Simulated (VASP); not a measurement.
# NbRu: energy along a vibration (SMASS = -2)

NbRu, R3m (no. 160), 2 atoms in the cell. R2SCAN, energy along a line of displacements; PAW potentials Ru, Nb_pv (PBE set).

Mode: optical mode at Gamma along [111]; Step along the mode (Å): 0.02.

## Input

INCAR:
```
SYSTEM = NbRu
METAGGA = R2SCAN ; LMIXTAU = .TRUE.
PREC = Accurate ; ENCUT = 330
EDIFF = 0.001 ; ALGO = Normal
LREAL = .FALSE. ; LASPH = .TRUE.
ISMEAR = 1 ; SIGMA = 0.15
ISYM = 0 ; LWAVE = .FALSE.
LCHARG = .FALSE. ; IBRION = 0
SMASS = -2 ; POTIM = 1
NSW = 9 ; NELMIN = 4
KPAR = 2
```

KPOINTS:
```
Automatic mesh
0
Gamma
  12 12 12
  0 0 0
```

POSCAR:
```
NbRu
1.0
    3.1840000000      0.0000000000      0.0000000000
    0.0000000000      3.1840000000      0.0000000000
    0.0000000000      0.0000000000      3.1840000000
Ru Nb
1 1
Direct
    0.4930521095      0.4930521095      0.4930521095
    0.0075583977      0.0075583977      0.0075583977

    0.0055305208   0.0055305208   0.0055305208
   -0.0060164846  -0.0060164846  -0.0060164846
```

Commands:
```
cat potpaw_PBE.64/Ru/POTCAR potpaw_PBE.64/Nb_pv/POTCAR > POTCAR
mpirun -np 2 vasp_std > vasp.out
```

## Result

- Harmonic frequency (THz, negative if unstable): 3.31
- Force constant (eV/Å²): 2.17
- Cubic term (eV/Å³): 0.0
- Quartic term (eV/Å⁴): 3

Energy along the mode:

| Displacement (Å) | Energy (meV) |
|---|---|
| -0.080 | 7.091 |
| -0.060 | 3.959 |
| -0.040 | 1.747 |
| -0.020 | 0.436 |
| 0.000 | 0.000 |
| 0.020 | 0.432 |
| 0.040 | 1.740 |
| 0.060 | 3.935 |
| 0.080 | 7.067 |

OSZICAR:
```
N       E                     dE             d eps       ncg     rms          rms(c)
DAV:   1     0.670680872907E+02    0.67068E+02   -0.77808E+03 24234   0.107E+03
DAV:   2    -0.507489971056E+02   -0.11782E+03   -0.11363E+03 26083   0.386E+02
DAV:   3    -0.558691112561E+02   -0.51201E+01   -0.49202E+01 33745   0.646E+01
DAV:   4    -0.560120390705E+02   -0.14293E+00   -0.13960E+00 28955   0.994E+00
DAV:   5    -0.560166320953E+02   -0.45930E-02   -0.45786E-02 32117   0.156E+00    0.283E+01
DAV:   6    -0.505423799868E+02    0.54743E+01   -0.48104E+00 33161   0.300E+01    0.762E+00
DAV:   7    -0.511445220444E+02   -0.60214E+00   -0.47703E+00 42285   0.202E+01    0.686E+00
DAV:   8    -0.504604216619E+02    0.68410E+00   -0.18631E+00 40712   0.119E+01    0.225E+00
DAV:   9    -0.504679685254E+02   -0.75469E-02   -0.13368E-01 29407   0.352E+00    0.349E-01
DAV:  10    -0.504660174891E+02    0.19510E-02   -0.22037E-02 31874   0.136E+00    0.687E-01
DAV:  11    -0.504670741468E+02   -0.10567E-02   -0.25489E-02 25994   0.146E+00    0.244E-01
DAV:  12    -0.504683609725E+02   -0.12868E-02   -0.65236E-04 12386   0.342E-01    0.176E-01
[... left out ...]
      7 T=  7723. E= -.49477925E+02 F= -.50476232E+02 E0= -.50475451E+02  EK= 0.99831E+00 SP= 0.00E+00 SK= 0.00E+00
      8 T=  7723. E= -.49475729E+02 F= -.50474036E+02 E0= -.50473359E+02  EK= 0.99831E+00 SP= 0.00E+00 SK= 0.00E+00
[... last step whole ...]
       N       E                     dE             d eps       ncg     rms          rms(c)
DAV:   1    -0.504704300378E+02    0.36047E-02   -0.29755E-02 14879   0.496E+00    0.167E-01
DAV:   2    -0.504708058813E+02   -0.37584E-03   -0.11208E-03 16103   0.437E-01    0.149E-01
DAV:   3    -0.504709041533E+02   -0.98272E-04   -0.19745E-04 11944   0.242E-01    0.737E-02
DAV:   4    -0.504709049900E+02   -0.83669E-06   -0.11090E-04 11604   0.159E-01
      9 T=  7723. E= -.49472598E+02 F= -.50470905E+02 E0= -.50470377E+02  EK= 0.99831E+00 SP= 0.00E+00 SK= 0.00E+00
```

Limits: NELMIN = 4 forces that many electronic steps, so a loose EDIFF looks better here than it is.

VASP 6.6.1 took 348 s on 2 cores (Intel Xeon 6975P-C (Granite Rapids)), a shared host.
